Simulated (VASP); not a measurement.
# TeRh (P6_3/mmc) in VASP: notebook

Runs on TeRh. Level: PBEsol. Tasks: single point, relaxation of cell and atoms.

Program: VASP 6.6.1. These are calculated values, not measurements. Logs are shortened: lines on timing, memory, paths and dates and some standing lists are left out, and cuts for length are marked.

**1. The cell of the first run**

The structure is hexagonal, space group P6_3/mmc (No. 194). Conventional cell: a = 4.000 Å, b = 4.000 Å, c = 5.623 Å, α = 90.00°, β = 90.00°, γ = 120.00°. Te (site symmetry -6m2) has 6 Rh at 2.70 Å and 6 Te at 3.64 Å within 3.7 Å. Within 3.6 Å of Rh (site symmetry -3m) lie 6 Te at 2.70 Å and 2 Rh at 2.81 Å.

**2. Single point, PBEsol**

The input, INCAR:

```
PREC     = Accurate       # precision mode
ENCUT    = 520            # plane-wave cutoff, eV
EDIFF    = 1E-6           # SCF threshold, eV
ISMEAR   = 1              # smearing method
SIGMA    = 0.1            # smearing width, eV
LREAL    = F              # projectors in reciprocal space
LASPH    = T              # aspherical terms in the spheres
NELM     = 80             # most SCF steps
ALGO     = Normal         # electronic algorithm
ISIF     = 2              # what is computed and relaxed
LWAVE    = F              # write WAVECAR
LCHARG   = F              # write CHGCAR
GGA      = PS             # functional
NBANDS   = 29             # bands
```

The input, KPOINTS:

```
Automatic mesh
0
Gamma
  7 7 4
```

The input, POSCAR:

```
TeRh
1.0
    4.0004384357      0.0000000000      0.0000000000
   -2.0002192178      3.4644813116      0.0000000000
    0.0000000000      0.0000000000      5.6233395256
Te Rh
2 2
Direct
    0.3333333333      0.6666666667      0.2500000000
    0.6666666667      0.3333333333      0.7500000000
    0.0000000000      0.0000000000      0.0000000000
    0.0000000000      0.0000000000      0.5000000000
```

Potentials or basis: VASP PAW PBE potentials, release 64 (Te, Rh_pv).

The run is started by

```
$ cat potpaw_PBE.64/Te/POTCAR potpaw_PBE.64/Rh_pv/POTCAR > POTCAR
$ mpirun -np 1 vasp_std > vasp.out
```

OUTCAR:

```text
PREC = Accurate
   ENCUT = 520
   EDIFF = 1E-6
   ISMEAR = 1
   LREAL = F
   LASPH = T
   NELM = 80
   ISIF = 2
   GGA = PS

 ion  position               nearest neighbor table
   1  0.333  0.667  0.250-   3 2.70   4 2.70   3 2.70   4 2.70   3 2.70   4 2.70   2 3.64   2 3.64
                             2 3.64   2 3.64   2 3.64   2 3.64
   2  0.667  0.333  0.750-   3 2.70   4 2.70   3 2.70   4 2.70   3 2.70   4 2.70   1 3.64   1 3.64
                             1 3.64   1 3.64   1 3.64   1 3.64
   3  0.000  0.000  0.000-   1 2.70   2 2.70   1 2.70   2 2.70   2 2.70   1 2.70   4 2.81   4 2.81

   4  0.000  0.000  0.500-   1 2.70   2 2.70   1 2.70   2 2.70   2 2.70   1 2.70   3 2.81   3 2.81

  LATTYP: Found a hexagonal cell.
 ALAT       =     4.0004384357
 C/A-ratio  =     1.4056808062

  Lattice vectors:

 A1 = (   4.0004384357,   0.0000000000,   0.0000000000)
 A2 = (  -2.0002192178,   3.4644813116,   0.0000000000)
 A3 = (   0.0000000000,   0.0000000000,   5.6233395256)

Analysis of symmetry for initial positions (statically):
=====================================================================
 Subroutine PRICEL returns:
 Original cell was already a primitive cell.

 Routine SETGRP: Setting up the symmetry group for a
 hexagonal supercell.

 Subroutine GETGRP returns: Found 24 space group operations
 (whereof 12 operations were pure point group operations)
 out of a pool of 24 trial point group operations.

The static configuration has the point symmetry D_3d.
 The point group associated with its full space group is D_6h.

Analysis of symmetry for dynamics (positions and initial velocities):
=====================================================================
 Subroutine PRICEL returns:
 Original cell was already a primitive cell.

 Routine SETGRP: Setting up the symmetry group for a
 hexagonal supercell.

 Subroutine GETGRP returns: Found 24 space group operations
 (whereof 12 operations were pure point group operations)
 out of a pool of 24 trial point group operations.

The dynamic configuration has the point symmetry D_3d.
 The point group associated with its full space group is D_6h.

 Subroutine INISYM returns: Found 24 space group operations
 (whereof 12 operations are pure point group operations),
 and found     1 'primitive' translations

----------------------------------------------------------------------------------------

                                     Primitive cell

[... 93 lines left out ...]
   EDIFF  = 0.1E-05   stopping-criterion for ELM
   LREAL  =      F    real-space projection
   EDIFFG = 0.1E-04   stopping-criterion for IOM
   NSW    =      0    number of steps for IOM
   IBRION =     -1    ionic relax: 0-MD 1-quasi-New 2-CG
   NFREE  =      0    steps in history (QN), initial steepest desc. (CG)
   ISIF   =      2    stress and relaxation
   ISYM   =      2    0-nonsym 1-usesym 2-fastsym
   POTIM  = 0.5000    time-step for ionic-motion
   TEBEG  =    0.0;   TEEND  =   0.0 temperature during run
   PSTRESS=    0.0 pullay stress
   NELECT =      42.0000    total number of electrons
   NUPDOWN=      -1.0000    fix difference up-down
   EMIN   =  10.00;   EMAX   =-10.00  energy-range for DOS
   EFERMI =   0.00;   METHOD = LEGACY
   ISMEAR =     1;   SIGMA  =   0.10  broadening in eV -4-tet -1-fermi 0-gaus
   EFERMI_NEDOS =   21; number of points for ismear=-14 and -15
   IALGO  =     38    algorithm
   IMIX   =      4    mixing-type and parameters
     AMIX     =   0.40;   BMIX     =  1.00
     AMIX_MAG =   1.60;   BMIX_MAG =  1.00
  volume/ion in A,a.u.               =      19.48       131.49
  Fermi-wavevector in a.u.,A,eV,Ry     =   1.332226  2.517542 24.147973  1.774826
  Thomas-Fermi vector in A             =   2.461177
   LORBIT       =      0    0 simple, 1 ext, 2 COOP (PROOUT), +10 PAW based schemes
   GGA     = PS    functional components
   LHFCALC =     F    Hartree Fock is set to
   AEXX    =    0.0000 exact exchange contribution
   IVDW    =     0    specifies the selected vdW correction
   LEPSILON=     F    determine dielectric tensor
   LRPA    =     F    only Hartree local field effects (RPA)
 non-spin polarized calculation
 Methfessel and Paxton  Order N= 1 SIGMA  =   0.10
  energy-cutoff  :      520.00
  volume of cell :       77.94
 maximum number of plane-waves:      2120
 NGX is ok and might be reduce to    30
   NGX = 15   NGY = 15   NGZ = 21

 number of electron      42.0000017 magnetization

 Free energy of the ion-electron system (eV)
  ---------------------------------------------------
  ext. energy  EPLUGINS =         0.00000000
  ---------------------------------------------------
  free energy    TOTEN  =       -24.64205995 eV

  energy without entropy =      -24.64272312  energy(sigma->0) =      -24.64228100

 E-fermi :  10.4976     XC(G=0): -11.8396

 val. band max:       10.4693696033   @ k =   0.1429   0.0000   0.2500
 cond. band min:      10.5256017886   @ k =   0.2857  -0.0000   0.0000
 fundamental gap:      0.0562321853
 Fermi energy:        10.4975791320

 k-point     1 :       0.0000    0.0000    0.0000
  band No.  band energies     occupation
      1     -35.9643      2.00000
      2     -35.7797      2.00000
      3     -35.7797      2.00000
      4     -35.7526      2.00000
      5     -35.7526      2.00000
      6     -35.7017      2.00000
[... 757 lines left out ...]
     28      16.8527      0.00000
     29      18.8662      0.00000

------------------------ aborting loop because EDIFF is reached ----------------------------------------

  FORCE on cell =-STRESS in cart. coord.  units (eV):
  Direction    XX          YY          ZZ          XY          YZ          ZX
  --------------------------------------------------------------------------------------
  -------------------------------------------------------------------------------------
  Total       -0.0271060     -0.0271060     -0.0136913     -0.0000000      0.0000000     -0.0000000
  in kB       -0.5572315     -0.5572315     -0.2814587     -0.0000000      0.0000000     -0.0000000
  external PRESSURE =      -0.4653072 kB  Pullay stress =       0.0000000 kB

 VOLUME and BASIS-vectors are now :
 -----------------------------------------------------------------------------
  energy-cutoff  :      520.00
  volume of cell :       77.94
      direct lattice vectors                 reciprocal lattice vectors
     4.000438436  0.000000000  0.000000000     0.249972601  0.144321748  0.000000000
    -2.000219218  3.464481312  0.000000000     0.000000000  0.288643497  0.000000000
     0.000000000  0.000000000  5.623339526     0.000000000  0.000000000  0.177830272

 POSITION                                       TOTAL-FORCE (eV/Angst)
 -----------------------------------------------------------------------------------
     -0.00000      2.30965      1.40583        -0.000000      0.000000      0.000000
      2.00022      1.15483      4.21750         0.000000     -0.000000      0.000000
      0.00000      0.00000      0.00000        -0.000000      0.000000      0.000000
      0.00000      0.00000      2.81167        -0.000000      0.000000      0.000000
 -----------------------------------------------------------------------------------
    total drift:                               -0.000000      0.000000     -0.000000

  FREE ENERGIE OF THE ION-ELECTRON SYSTEM (eV)
  ---------------------------------------------------
  free  energy   TOTEN  =       -24.6420599462 eV

  energy  without entropy=      -24.6427231217  energy(sigma->0) =      -24.64228100
```

It took 67 s on 1 thread of Intel Xeon Platinum 8259CL at 2.50GHz (Skylake/Cascade Lake), shared host; peak memory 0.21 GiB.

What came out:

- Free energy: -24.6421 eV
- Pressure: 0.0 GPa
- Band gap on the k mesh: zero (bands 21 and 22 overlap by 2.58 eV)

Caveat: the PAW data sets were made with another functional, which shifts forces and pressure a little; spin-orbit coupling is left out, which moves the levels of the heavy elements.

**3. Relaxation of cell and atoms, PBEsol**

The input, INCAR:

```
  PREC = Accurate
  ENCUT = 600
  EDIFF = 1E-7
  ISMEAR = 1
  SIGMA = 0.1
  LREAL = False
  LASPH = True
  NELM = 100
  ALGO = Normal
  ISIF = 3
  LWAVE = False
  LCHARG = False
  GGA = PS
  IBRION = 2
  NSW = 80
  EDIFFG = -0.03
```

The input, KPOINTS:

```
regular mesh
0
Gamma
  7 7 4
```

The input, POSCAR:

```
TeRh
1.0
    3.9900000000      0.0000000000      0.0000000000
   -1.9950000000      3.4554413611      0.0000000000
    0.0000000000      0.0000000000      5.6600000000
Te Rh
2 2
Direct
    0.3333333333      0.6666666667      0.2500000000
    0.6666666667      0.3333333333      0.7500000000
    0.0000000000      0.0000000000      0.0000000000
    0.0000000000      0.0000000000      0.5000000000
```

Potentials or basis: VASP PAW PBE potentials, release 64 (Te, Rh_pv).

The run is started by

```
$ cat potpaw_PBE.64/Te/POTCAR potpaw_PBE.64/Rh_pv/POTCAR > POTCAR
$ mpirun -np 1 vasp_std > vasp.out
```

Wall time 2.4 min (1 thread of Intel Xeon Platinum 8259CL at 2.50GHz (Skylake/Cascade Lake), shared host); peak memory 0.25 GiB.

The run converged. Its results:

- Free energy: -24.6427 eV
- Relaxed volume: 19.48 Å³/atom
- Relaxed cell: a = 4.001 Å, b = 4.001 Å, c = 5.619 Å, α = 90.00°, β = 90.00°, γ = 120.00°
- Space group after relaxing (to 0.1 Å): P6_3/mmc (No. 194)
- Energy gained by relaxing: 0.4 meV/atom
- Ionic steps: 4
- Pressure after relaxing: 0.0 GPa
- Band gap on the k mesh: zero (bands 21 and 22 overlap by 2.58 eV)

Stress tensor (GPa, compression positive):
```
-0.08  0.00  0.00
 0.00 -0.08  0.00
 0.00  0.00  0.06
```

Step by step:
| step | energy change (eV) | largest force (eV/Å) | pressure (GPa) | volume (Å³) |
| --- | --- | --- | --- | --- |
| 1 | 0.0000 | 0.0000 | -0.34 | 78.04 |
| 2 | -0.0009 | 0.0000 | 0.59 | 77.57 |
| 3 | -0.0011 | 0.0000 | 0.34 | 77.70 |
| 4 | -0.0016 | 0.0000 | -0.04 | 77.92 |

Final structure:
```
CELL_PARAMETERS angstrom
4.00132 0.00000 0.00000
-2.00066 3.46524 0.00000
0.00000 0.00000 5.61944
ATOMIC_POSITIONS crystal
Te 0.33333 0.66667 0.25000
Te 0.66667 0.33333 0.75000
Rh 0.00000 0.00000 0.00000
Rh 0.00000 0.00000 0.50000
```

Levels at points of the mesh, in eV from the Fermi level:
| k point | band 18 | band 19 | band 20 | band 21 | band 22 | band 23 | band 24 | band 25 |
| --- | --- | --- | --- | --- | --- | --- | --- | --- |
| (0.00, 0.00, 0.00) | -1.33 | -1.08 | -1.08 | 0.40 | 0.95 | 2.35 | 3.01 | 3.01 |
| (0.00, 0.00, 0.50) | -2.57 | -1.42 | -1.42 | 1.66 | 1.66 | 1.66 | 1.66 | 4.87 |

Caveat: the PAW data sets were made with another functional, which shifts forces and pressure a little; spin-orbit coupling is left out, which moves the levels of the heavy elements.

The gap in the log of VASP goes by the Fermi energy; the results here count the filled bands.